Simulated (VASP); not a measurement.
# CrSiTe3 (R-3) in VASP: single point with BLYP+D3(BJ)

Aim: the single point of CrSiTe3 with BLYP+D3(BJ).

Everything below comes from runs of VASP 6.6.1. Logs are shortened: lines on timing, memory, paths and dates and some standing lists are left out, and cuts for length are marked.

### 1 The cell of the first run

It takes space group R-3 (No. 148, trigonal). Conventional cell: a = 6.776 Å, b = 6.776 Å, c = 19.645 Å, α = 90.00°, β = 90.00°, γ = 120.00°. Cr (site symmetry 3) has 6 Te at 2.76 Å within 3.6 Å. Si (site symmetry 3) has 1 Si at 2.27 Å and 3 Te at 2.53 Å within 3.0 Å. Te (site symmetry 1) has 1 Si at 2.53 Å and 2 Cr at 2.76 Å within 3.3 Å.

### 2 Single point, BLYP+D3(BJ), collinear spin, ferromagnetic start

The input, INCAR:

```
SYSTEM = CrSiTe3
AGGAC = 1.0 ; AGGAX = 1.0
ALDAC = 0.0 ; ALDAX = 1.0
ALGO = Normal ; EDIFF = 1E-6
ENCUT = 520 ; GGA = B5
ISIF = 2 ; ISMEAR = 0
ISPIN = 2 ; IVDW = 12
KPAR = 4 ; LASPH = .True.
LCHARG = .False. ; LMAXMIX = 4
LORBIT = 11 ; LREAL = .False.
LWAVE = .False. ; MAGMOM = 3 3 0 0 0 0 0 0 0 0
NBANDS = 49 ; NELM = 150
PREC = Accurate ; SIGMA = 0.02
VDW_A1 = 0.4298 ; VDW_A2 = 4.2359
VDW_S6 = 1.0 ; VDW_S8 = 2.6996
```

The input, KPOINTS:

```
k-points
0
Gamma
  6 6 6
  0 0 0
```

The input, POSCAR:

```
CrSiTe3
1.0
    3.3878894485      1.9559988851      6.5483862294
   -3.3878894485      1.9559988851      6.5483862294
    0.0000000000     -3.9119977702      6.5483862294
Cr Si Te
2 2 6
Direct
    0.6652681132      0.6652681132      0.6652681132
    0.3347318868      0.3347318868      0.3347318868
    0.0577523105      0.0577523105      0.0577523105
    0.9422476895      0.9422476895      0.9422476895
    0.7260734833      0.0834116341      0.4521134443
    0.4521134443      0.7260734833      0.0834116341
    0.0834116341      0.4521134443      0.7260734833
    0.9165883659      0.5478865557      0.2739265167
    0.5478865557      0.2739265167      0.9165883659
    0.2739265167      0.9165883659      0.5478865557
```

Potentials or basis: VASP PAW PBE potentials, release 64 (Cr_pv, Si, Te).

The run is started by

```bash
$ cat potpaw_PBE.64/Cr_pv/POTCAR potpaw_PBE.64/Si/POTCAR potpaw_PBE.64/Te/POTCAR > POTCAR
$ mpirun -np 4 vasp_std > vasp.out
```

OUTCAR:

```text
SYSTEM = CrSiTe3
   EDIFF = 1E-6
   ENCUT = 520
   GGA = B5
   ISIF = 2
   ISMEAR = 0
   ISPIN = 2
   IVDW = 12
   LASPH = .True.
   LORBIT = 11
   LREAL = .False.
   NELM = 150
   PREC = Accurate
 IVDW          = 12

 ion  position               nearest neighbor table
   1  0.665  0.665  0.665-  10 2.76   8 2.76   9 2.76   7 2.76   5 2.76   6 2.76
   2  0.335  0.335  0.335-   5 2.76   7 2.76   6 2.76   8 2.76  10 2.76   9 2.76
   3  0.058  0.058  0.058-   4 2.27   6 2.53   7 2.53   5 2.53
   4  0.942  0.942  0.942-   3 2.27   9 2.53   8 2.53  10 2.53
   5  0.726  0.083  0.452-   3 2.53   2 2.76   1 2.76
   6  0.452  0.726  0.083-   3 2.53   2 2.76   1 2.76
   7  0.083  0.452  0.726-   3 2.53   2 2.76   1 2.76
   8  0.917  0.548  0.274-   4 2.53   1 2.76   2 2.76
   9  0.548  0.274  0.917-   4 2.53   1 2.76   2 2.76
  10  0.274  0.917  0.548-   4 2.53   1 2.76   2 2.76

  LATTYP: Found a trigonal (rhomboedric) cell.
 ALAT       =     7.6279150994
 COS(alpha) =     0.6054729774

  Lattice vectors:

 A1 = (   3.3878894485,   1.9559988851,   6.5483862294)
 A2 = (  -3.3878894485,   1.9559988851,   6.5483862294)
 A3 = (   0.0000000000,  -3.9119977702,   6.5483862294)

Analysis of symmetry for initial positions (statically):
=====================================================================
 Subroutine PRICEL returns:
 Original cell was already a primitive cell.

 Routine SETGRP: Setting up the symmetry group for a
 trigonal (rhombohedral) supercell.

 Subroutine GETGRP returns: Found  6 space group operations
 (whereof  6 operations were pure point group operations)
 out of a pool of 12 trial point group operations.

The static configuration has the point symmetry S_6 .

Analysis of symmetry for dynamics (positions and initial velocities):
=====================================================================
 Subroutine PRICEL returns:
 Original cell was already a primitive cell.

 Routine SETGRP: Setting up the symmetry group for a
 trigonal (rhombohedral) supercell.

 Subroutine GETGRP returns: Found  6 space group operations
 (whereof  6 operations were pure point group operations)
 out of a pool of 12 trial point group operations.

The dynamic configuration has the point symmetry S_6 .

Analysis of structural, dynamic, and magnetic symmetry:
=====================================================================
 Subroutine PRICEL returns:
 Original cell was already a primitive cell.

[... 173 lines left out ...]

 val. band max:        7.1390396223   @ k =   0.0000   0.0000   0.0000
 cond. band min:       7.2425858753   @ k =  -0.1667   0.5000   0.1667
 fundamental gap:      0.1035462529
 Fermi energy:         7.1863124703

 spin component 1

 k-point     1 :       0.0000    0.0000    0.0000
  band No.  band energies     occupation
      1     -37.0205      1.00000
      2     -37.0194      1.00000
      3     -37.0098      1.00000
      4     -37.0098      1.00000
      5     -37.0067      1.00000
      6     -37.0067      1.00000
[... 1165 lines left out ...]
     45      10.3926      0.00000
     46      10.9544      0.00000

 [... further k-points ...]

 spin component 2

 k-point     1 :       0.0000    0.0000    0.0000
  band No.  band energies     occupation
      1     -34.1636      1.00000
      2     -34.1621      1.00000
      3     -34.0881      1.00000
      4     -34.0881      1.00000
      5     -34.0841      1.00000
      6     -34.0841      1.00000
[... 1165 lines left out ...]
     45      10.5656      0.00000
     46      11.2287      0.00000

 [... further k-points ...]

 [bands above 46 left out]

------------------------ aborting loop because EDIFF is reached ----------------------------------------

 Edisp (eV)  -10.59955

 E8    (eV) :    -7.9176

  FORCE on cell =-STRESS in cart. coord.  units (eV):
  Direction    XX          YY          ZZ          XY          YZ          ZX
  --------------------------------------------------------------------------------------
  -------------------------------------------------------------------------------------
  Total       0.51576     0.51576     0.25307     0.00000     0.00000     0.00000
  in kB       3.17378     3.17378     1.55731     0.00000     0.00000     0.00000
  external pressure =        2.63 kB  Pullay stress =        0.00 kB

 VOLUME and BASIS-vectors are now :
 -----------------------------------------------------------------------------
  energy-cutoff  :      520.00
  volume of cell :      260.37
      direct lattice vectors                 reciprocal lattice vectors
     3.387889449  1.955998885  6.548386229     0.147584509  0.085207956  0.050903127
    -3.387889449  1.955998885  6.548386229    -0.147584509  0.085207956  0.050903127
     0.000000000 -3.911997770  6.548386229     0.000000000 -0.170415912  0.050903127

 POSITION                                       TOTAL-FORCE (eV/Angst)
 -----------------------------------------------------------------------------------
      0.00000      0.00000     13.06930         0.000000      0.000000     -0.001608
      0.00000      0.00000      6.57586         0.000000      0.000000      0.001608
      0.00000      0.00000      1.13455         0.000000     -0.000000     -0.008426
      0.00000      0.00000     18.51061         0.000000     -0.000000      0.008426
      2.17727     -0.18531      8.26143        -0.016799     -0.032013      0.027168
     -0.92815      1.97823      8.26143         0.036124      0.001458      0.027168
     -1.24912     -1.79291      8.26143        -0.019325      0.030555      0.027168
      1.24912      1.79291     11.38372         0.019325     -0.030555     -0.027168
      0.92815     -1.97823     11.38372        -0.036124     -0.001458     -0.027168
     -2.17727      0.18531     11.38372         0.016799      0.032013     -0.027168
 -----------------------------------------------------------------------------------
    total drift:                                0.000000     -0.000000      0.000000

  FREE ENERGIE OF THE ION-ELECTRON SYSTEM (eV)
  ---------------------------------------------------
  free  energy   TOTEN  =       -53.2120778267 eV

  energy  without entropy=      -53.2120776146  energy(sigma->0) =      -53.21207772

 total charge

# of ion       s       p       d       tot
------------------------------------------
    1        0.246   6.221   4.128  10.595
    2        0.246   6.221   4.128  10.595
    3        0.783   0.870   0.000   1.652
    4        0.783   0.870   0.000   1.652
    5        1.397   2.021   0.041   3.459
    6        1.397   2.021   0.041   3.459
    7        1.397   2.021   0.041   3.459
    8        1.397   2.021   0.041   3.459
    9        1.397   2.021   0.041   3.459
   10        1.397   2.021   0.041   3.459
--------------------------------------------------
tot         10.441  26.309   8.501  45.251

 magnetization (x)

# of ion       s       p       d       tot
------------------------------------------
    1        0.030   0.029   2.918   2.977
    2        0.030   0.029   2.918   2.977
    3        0.003   0.030   0.000   0.033
    4        0.003   0.030   0.000   0.033
    5        0.000  -0.072   0.005  -0.067
    6        0.000  -0.072   0.005  -0.067
    7        0.000  -0.072   0.005  -0.067
    8        0.000  -0.072   0.005  -0.067
    9        0.000  -0.072   0.005  -0.067
   10        0.000  -0.072   0.005  -0.067
--------------------------------------------------
tot          0.068  -0.316   5.865   5.618
```

OSZICAR:

```text
N       E                     dE             d eps       ncg     rms          rms(c)
DAV:   1     0.464374564737E+03    0.46437E+03   -0.30150E+04  8800   0.121E+03
DAV:   2    -0.312470642895E+01   -0.46750E+03   -0.44179E+03  8616   0.268E+02
DAV:   3    -0.430021362237E+02   -0.39877E+02   -0.38626E+02  9960   0.758E+01
DAV:   4    -0.442499838695E+02   -0.12478E+01   -0.12404E+01  9239   0.131E+01
DAV:   5    -0.442889266008E+02   -0.38943E-01   -0.38930E-01 11541   0.251E+00    0.205E+01
DAV:   6    -0.512849104020E+02   -0.69960E+01   -0.28948E+01  9492   0.401E+01    0.384E+01
DAV:   7    -0.422952099780E+02    0.89897E+01   -0.34144E+01  9419   0.507E+01    0.126E+01
DAV:   8    -0.427314681630E+02   -0.43626E+00   -0.37628E+00  8105   0.711E+00    0.641E+00
DAV:   9    -0.425952061997E+02    0.13626E+00   -0.53411E-01  8649   0.436E+00    0.243E+00
DAV:  10    -0.426089359970E+02   -0.13730E-01   -0.91423E-02  9015   0.116E+00    0.124E+00
DAV:  11    -0.426113128824E+02   -0.23769E-02   -0.54600E-03  9404   0.387E-01    0.494E-01
DAV:  12    -0.426122424559E+02   -0.92957E-03   -0.17171E-03  8738   0.238E-01    0.266E-01
DAV:  13    -0.426124544710E+02   -0.21202E-03   -0.39827E-04 10200   0.856E-02    0.140E-01
DAV:  14    -0.426125160318E+02   -0.61561E-04   -0.12362E-04  8404   0.611E-02    0.439E-02
DAV:  15    -0.426125237787E+02   -0.77469E-05   -0.19250E-05  9151   0.172E-02    0.182E-02
DAV:  16    -0.426125251333E+02   -0.13546E-05   -0.42600E-06  7639   0.848E-03    0.859E-03
DAV:  17    -0.426125259964E+02   -0.86308E-06   -0.99440E-07  5111   0.432E-03
   1 F= -.53212078E+02 E0= -.53212078E+02  d E =-.212107E-06  mag=     6.0001
```

Run time: 5.4 min. Hardware: 4 MPI ranks of Intel Xeon 6975P-C (Granite Rapids), shared host; peak memory 1.2 GiB.

Results:

```yaml
Free_energy: -53.2121 eV
Pressure: 0.3 GPa
Largest_force: 0.045 eV/Å
Band_gap_on_the_k_mesh: 0.10 eV (least direct gap 0.63 eV)
Net_moment: 6.00 μB per cell
Site_moments: Cr +2.98; Si +0.03; Te -0.07 μB
Valence_electrons_inside_the_program's_atomic_spheres: Cr 10.60; Si 1.65; Te 3.46
Dispersion_energy_per_atom: -1.060 eV
```

Forces in eV/Å, atoms in the order of the input:
```
Cr   0.000  0.000 -0.002
Cr   0.000  0.000  0.002
Si   0.000  0.000 -0.008
Si   0.000  0.000  0.008
Te  -0.017 -0.032  0.027
Te   0.036  0.001  0.027
Te  -0.019  0.031  0.027
Te   0.019 -0.031 -0.027
Te  -0.036 -0.001 -0.027
Te   0.017  0.032 -0.027
```

Caveat: the PAW data sets were made with another functional, which shifts forces and pressure a little; spin-orbit coupling is left out, which moves the levels of the heavy elements; only a ferromagnetic start was run, and an antiferromagnetic order may lie lower in energy. A k mesh can miss the band edges.
